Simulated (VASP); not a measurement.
# TiSb2 (I4/mcm) in VASP: further runs, part 2 of 2

VASP 6.6.1. The steps go on from the part before.

## Step 4: Relaxation of cell and atoms, PBEsol, target pressure 90 GPa, at which the enthalpy is minimised

This run uses another cell than the first one, of 14.72 Å³/atom.

File INCAR:

```
  PREC = Accurate
  ENCUT = 600
  EDIFF = 1E-7
  ISMEAR = 0
  SIGMA = 0.1
  LREAL = False
  LASPH = True
  NELM = 80
  ALGO = Normal
  ISIF = 3
  LWAVE = False
  LCHARG = False
  GGA = PS
  IBRION = 2
  NSW = 70
  EDIFFG = -0.008
  PSTRESS = 900.0
```

File KPOINTS:

```
Automatic mesh
0
Gamma
  10 10 10
```

File POSCAR:

```
TiSb2
1.0
   -2.9739161312      2.9739161312      2.4958801738
    2.9739161312     -2.9739161312      2.4958801738
    2.9739161312      2.9739161312     -2.4958801738
Ti Sb
2 4
Direct
    0.2500000000      0.2500000000      0.0000000000
    0.7500000000      0.7500000000      0.0000000000
    0.6543893001      0.1543893001      0.8087786001
    0.1543893001      0.3456106999      0.5000000000
    0.3456106999      0.8456106999      0.1912213999
    0.8456106999      0.6543893001      0.5000000000
```

Potentials or basis: VASP PAW PBE potentials, release 64 (Ti_sv, Sb).

Started as:

```bash
$ cat potpaw_PBE.64/Ti_sv/POTCAR potpaw_PBE.64/Sb/POTCAR > POTCAR
$ mpirun -np 1 vasp_std > vasp.out
```

OUTCAR:

```text
PREC = Accurate
   ENCUT = 600
   EDIFF = 1E-7
   ISMEAR = 0
   LREAL = False
   LASPH = True
   NELM = 80
   ISIF = 3
   GGA = PS
   IBRION = 2
   NSW = 70
   EDIFFG = -0.008
   PSTRESS = 900.0

 ion  position               nearest neighbor table
   1  0.250  0.250  0.000-   2 2.50   2 2.50   4 2.57   4 2.57   6 2.57   6 2.57   3 2.57   5 2.57
                             3 2.57   5 2.57
   2  0.750  0.750  0.000-   1 2.50   1 2.50   6 2.57   6 2.57   4 2.57   4 2.57   5 2.57   3 2.57
                             5 2.57   3 2.57
   3  0.654  0.154  0.809-   1 2.57   2 2.57   1 2.57   2 2.57   5 2.60   5 2.97   5 2.97   6 3.10
                             4 3.10   4 3.10   6 3.10   6 3.18   4 3.18   4 3.18   6 3.18
   4  0.154  0.346  0.500-   2 2.57   1 2.57   1 2.57   2 2.57   6 2.60   6 2.97   6 2.97   5 3.10
                             3 3.10   3 3.10   5 3.10   3 3.18   5 3.18   3 3.18   5 3.18
   5  0.346  0.846  0.191-   1 2.57   2 2.57   1 2.57   2 2.57   3 2.60   3 2.97   3 2.97   6 3.10
                             4 3.10   6 3.10   4 3.10   6 3.18   4 3.18   6 3.18   4 3.18
   6  0.846  0.654  0.500-   1 2.57   2 2.57   2 2.57   1 2.57   4 2.60   4 2.97   4 2.97   5 3.10
                             3 3.10   3 3.10   5 3.10   3 3.18   5 3.18   5 3.18   3 3.18

  LATTYP: Found a body centered tetragonal cell.
 ALAT       =     5.9478322624
 C/A-ratio  =     0.8392570818

  Lattice vectors:

 A1 = (  -2.9739161312,   2.9739161312,   2.4958801738)
 A2 = (   2.9739161312,  -2.9739161312,   2.4958801738)
 A3 = (   2.9739161312,   2.9739161312,  -2.4958801738)

Analysis of symmetry for initial positions (statically):
=====================================================================
 Subroutine PRICEL returns:
 Original cell was already a primitive cell.

 Routine SETGRP: Setting up the symmetry group for a
 body centered tetragonal supercell.

 Subroutine GETGRP returns: Found 16 space group operations
 (whereof  8 operations were pure point group operations)
 out of a pool of 16 trial point group operations.

The static configuration has the point symmetry C_4h.
 The point group associated with its full space group is D_4h.

Analysis of symmetry for dynamics (positions and initial velocities):
=====================================================================
 Subroutine PRICEL returns:
 Original cell was already a primitive cell.

 Routine SETGRP: Setting up the symmetry group for a
 body centered tetragonal supercell.

 Subroutine GETGRP returns: Found 16 space group operations
 (whereof  8 operations were pure point group operations)
 out of a pool of 16 trial point group operations.

The dynamic configuration has the point symmetry C_4h.
 The point group associated with its full space group is D_4h.

 Subroutine INISYM returns: Found 16 space group operations
 (whereof  8 operations are pure point group operations),
 and found     1 'primitive' translations

----------------------------------------------------------------------------------------

                                     Primitive cell

  volume of cell :      88.2960

  direct lattice vectors                    reciprocal lattice vectors
    -2.973916131  2.973916131  2.495880174     0.000000000  0.168128480  0.200330130
[... 83 lines left out ...]
   NGXF,Y,Z  is equivalent  to a cutoff of  27.19, 27.19, 27.19 a.u.
 SYSTEM =  unknown system
   PREC   = accura    normal or accurate (medium, high low for compatibility)
   ISTART =      0    job   : 0-new  1-cont  2-samecut
   ICHARG =      2    charge: 1-file 2-atom 10-const
   ISPIN  =      1    spin polarized calculation?
   LNONCOLLINEAR =      F non collinear calculations
   LSORBIT =      F    spin-orbit coupling
   LASPH  =      T    aspherical Exc in radial PAW
   ENCUT  =  600.0 eV  44.10 Ry    6.64 a.u.   9.77  9.77  9.77*2*pi/ulx,y,z
   NELM   =     80;   NELMIN=  2; NELMDL= -5     # of ELM steps
   EDIFF  = 0.1E-06   stopping-criterion for ELM
   LREAL  =      F    real-space projection
   EDIFFG = -.8E-02   stopping-criterion for IOM
   NSW    =     70    number of steps for IOM
   IBRION =      2    ionic relax: 0-MD 1-quasi-New 2-CG
   NFREE  =      1    steps in history (QN), initial steepest desc. (CG)
   ISIF   =      3    stress and relaxation
   ISYM   =      2    0-nonsym 1-usesym 2-fastsym
   POTIM  = 0.5000    time-step for ionic-motion
   TEBEG  =    0.0;   TEEND  =   0.0 temperature during run
   PSTRESS=  900.0 pullay stress
   NELECT =      44.0000    total number of electrons
   NUPDOWN=      -1.0000    fix difference up-down
   EMIN   =  10.00;   EMAX   =-10.00  energy-range for DOS
   EFERMI =   0.00;   METHOD = LEGACY
   ISMEAR =     0;   SIGMA  =   0.10  broadening in eV -4-tet -1-fermi 0-gaus
   EFERMI_NEDOS =   21; number of points for ismear=-14 and -15
   IALGO  =     38    algorithm
   IMIX   =      4    mixing-type and parameters
     AMIX     =   0.40;   BMIX     =  1.00
     AMIX_MAG =   1.60;   BMIX_MAG =  1.00
  volume/ion in A,a.u.               =      14.72        99.31
  Fermi-wavevector in a.u.,A,eV,Ry     =   1.297912  2.452699 22.920051  1.684576
  Thomas-Fermi vector in A             =   2.429274
   LORBIT       =      0    0 simple, 1 ext, 2 COOP (PROOUT), +10 PAW based schemes
   GGA     = PS    functional components
   LHFCALC =     F    Hartree Fock is set to
   AEXX    =    0.0000 exact exchange contribution
   IVDW    =     0    specifies the selected vdW correction
   LEPSILON=     F    determine dielectric tensor
   LRPA    =     F    only Hartree local field effects (RPA)
 conjugate gradient relaxation of ions
 non-spin polarized calculation
 Gauss-broadening in eV      SIGMA  =   0.10
  energy-cutoff  :      600.00
  volume of cell :       88.30
 maximum number of plane-waves:      2968
   NGX = 19   NGY = 19   NGZ = 19

--------------------------------------- Ionic step        1  -------------------------------------------

 number of electron      43.9999992 magnetization

 Free energy of the ion-electron system (eV)
  ---------------------------------------------------
  ext. energy  EPLUGINS =         0.00000000
  ---------------------------------------------------
  free energy    TOTEN  =       -31.12400797 eV

  energy without entropy =      -31.11880629  energy(sigma->0) =      -31.12140713

------------------------ aborting loop because EDIFF is reached ----------------------------------------

  FORCE on cell =-STRESS in cart. coord.  units (eV):
  Direction    XX          YY          ZZ          XY          YZ          ZX
  --------------------------------------------------------------------------------------
  -------------------------------------------------------------------------------------
  Total       43.3182168     43.3182168     42.1254783      0.0000000     -0.0000000      0.0000000
  in kB      786.0315841    786.0315841    764.3887229      0.0000000     -0.0000000      0.0000000
  external PRESSURE =    -121.1827030 kB  Pullay stress =     900.0000000 kB
[... 109 lines left out ...]
  energy  without entropy=      -29.8398449476  energy(sigma->0) =      -29.84247215

  enthalpy is  TOTEN    =        18.3725278260 eV   P V=       48.2176271754

[... ionic steps 4 to 7 ...]

--------------------------------------- Ionic step        8  -------------------------------------------

 number of electron      43.9999997 magnetization

------------------------ aborting loop because EDIFF is reached ----------------------------------------
[... 79 lines left out ...]
--------------------------------------- Ionic step       10  -------------------------------------------

 number of electron      43.9999998 magnetization

 Free energy of the ion-electron system (eV)
  ---------------------------------------------------
  ext. energy  EPLUGINS =         0.00000000
  ---------------------------------------------------
  free energy    TOTEN  =       -29.76380967 eV

  energy without entropy =      -29.75803825  energy(sigma->0) =      -29.76092396

 E-fermi :  16.1392     XC(G=0): -13.0637

 val. band max:       16.1263866035   @ k =   0.3000   0.2000   0.2000
 cond. band min:      16.1526071050   @ k =   0.2000   0.2000   0.2000
 fundamental gap:      0.0262205015
 Fermi energy:        16.1392101167

 k-point     1 :       0.0000    0.0000    0.0000
  band No.  band energies     occupation
      1     -39.7188      2.00000
      2     -39.4353      2.00000
      3     -16.9498      2.00000
      4     -16.3668      2.00000
      5     -16.3668      2.00000
      6     -16.1259      2.00000
[... 685 lines left out ...]
     25      18.6834      0.00000
     26      18.7926      0.00000

 [... further k-points ...]

------------------------ aborting loop because EDIFF is reached ----------------------------------------

  FORCE on cell =-STRESS in cart. coord.  units (eV):
  Direction    XX          YY          ZZ          XY          YZ          ZX
  --------------------------------------------------------------------------------------
  -------------------------------------------------------------------------------------
  Total       48.1349366     48.1349366     48.1188513      0.0000000      0.0000000      0.0000000
  in kB      900.0979171    900.0979171    899.7971302      0.0000000      0.0000000      0.0000000
  external PRESSURE =      -0.0023452 kB  Pullay stress =     900.0000000 kB
[... 25 lines left out ...]
  energy  without entropy=      -29.7580382454  energy(sigma->0) =      -29.76092396

  enthalpy is  TOTEN    =        18.3658905475 eV   P V=       48.1297002221

 reached required accuracy - stopping structural energy minimisation
```

Run time: 33 min. Hardware: 1 thread of Intel Xeon Platinum 8488C (Sapphire Rapids), shared host; peak memory 0.43 GiB.

Results:

| Item | Value |
| --- | --- |
| Free energy | -29.7638 eV |
| Relaxed volume | 14.28 Å³/atom |
| Relaxed cell | a = 4.845 Å, b = 4.845 Å, c = 4.845 Å, α = 104.92°, β = 104.92°, γ = 119.02° |
| Space group after relaxing (to 0.1 Å) | I4/mcm (No. 140) |
| Energy change on relaxing (the run minimises the enthalpy) | +226.7 meV/atom |
| Ionic steps | 10 |
| Pressure after relaxing | 90.0 GPa |
| Band gap on the k mesh | zero (bands 22 and 23 overlap by 0.93 eV) |

Step by step:
```
step  energy change (eV)  largest force (eV/Å)  pressure (GPa)  volume (Å³)
   1              0.0000                0.2698           77.88        88.30
   2              9.7171                0.1696          163.69        74.82
   3              1.2789                0.2802           89.44        85.84
   4              1.3604                0.2795           90.17        85.69
   5              1.3894                0.2792           90.43        85.64
   6              1.3964                0.1991           90.19        85.62
   7              1.3893                0.0138           90.27        85.63
   8              1.2603                0.0006           89.10        85.86
   9              1.3552                0.0104           89.96        85.69
  10              1.3602                0.0011           90.00        85.68
```

Final structure:
```xyz
6
Lattice="-2.9520 2.9520 2.4580 2.9520 -2.9520 2.4580 2.9520 2.9520 -2.4580" Properties=species:S:1:pos:R:3 pbc="T T T"
Ti    0.0000    0.0000    1.2290
Ti    0.0000    0.0000    3.6870
Sb    0.9174    3.8694    0.0000
Sb    2.0346    0.9174    0.0000
Sb    2.0346   -0.9174    2.4580
Sb    0.9174    2.0346    2.4580
```

Caveat: the cell is relaxed towards a set pressure, so the run minimises the enthalpy, not the energy; the PAW data sets were made with another functional, which shifts forces and pressure a little; spin-orbit coupling is left out, which moves the levels of the heavy elements.

## Step 5: Summary

| task | cell | k mesh | gap on the mesh (eV) | pressure (GPa) |
| --- | --- | --- | --- | --- |
| relaxation of shape and atoms at fixed volume | relaxed from a = 5.382 Å, angles 105.6, 105.6, 117.5°, 6 atoms, atomic positions A | 8 × 8 × 8 | none | 7.2 |
| relaxation of shape and atoms at fixed volume | relaxed from a = 5.438 Å, angles 105.7, 105.7, 117.3°, 6 atoms, atomic positions B | 8 × 8 × 8 | none | 3.3 |
| relaxation of cell and atoms | relaxed to 90 GPa from a = 4.891 Å, angles 105.1, 105.1, 118.6°, 6 atoms, atomic positions C | 10 × 10 × 10 | none | 90.0 |

Alike in all rows: level PBEsol; potentials or basis VASP PAW PBE potentials, release 64 (Ti_sv, Sb); no spin polarisation; cutoff (eV) 600; smearing gaussian 0.1 eV.

Caveats: the PAW data sets were made with another functional, which shifts forces and pressure a little; spin-orbit coupling is left out, which moves the levels of the heavy elements; the cell is relaxed towards a set pressure, so the run minimises the enthalpy, not the energy (at least some runs).

Absolute energies hang on the potentials; compare differences alone.

The gap in the log of VASP goes by the Fermi energy; the results here count the filled bands.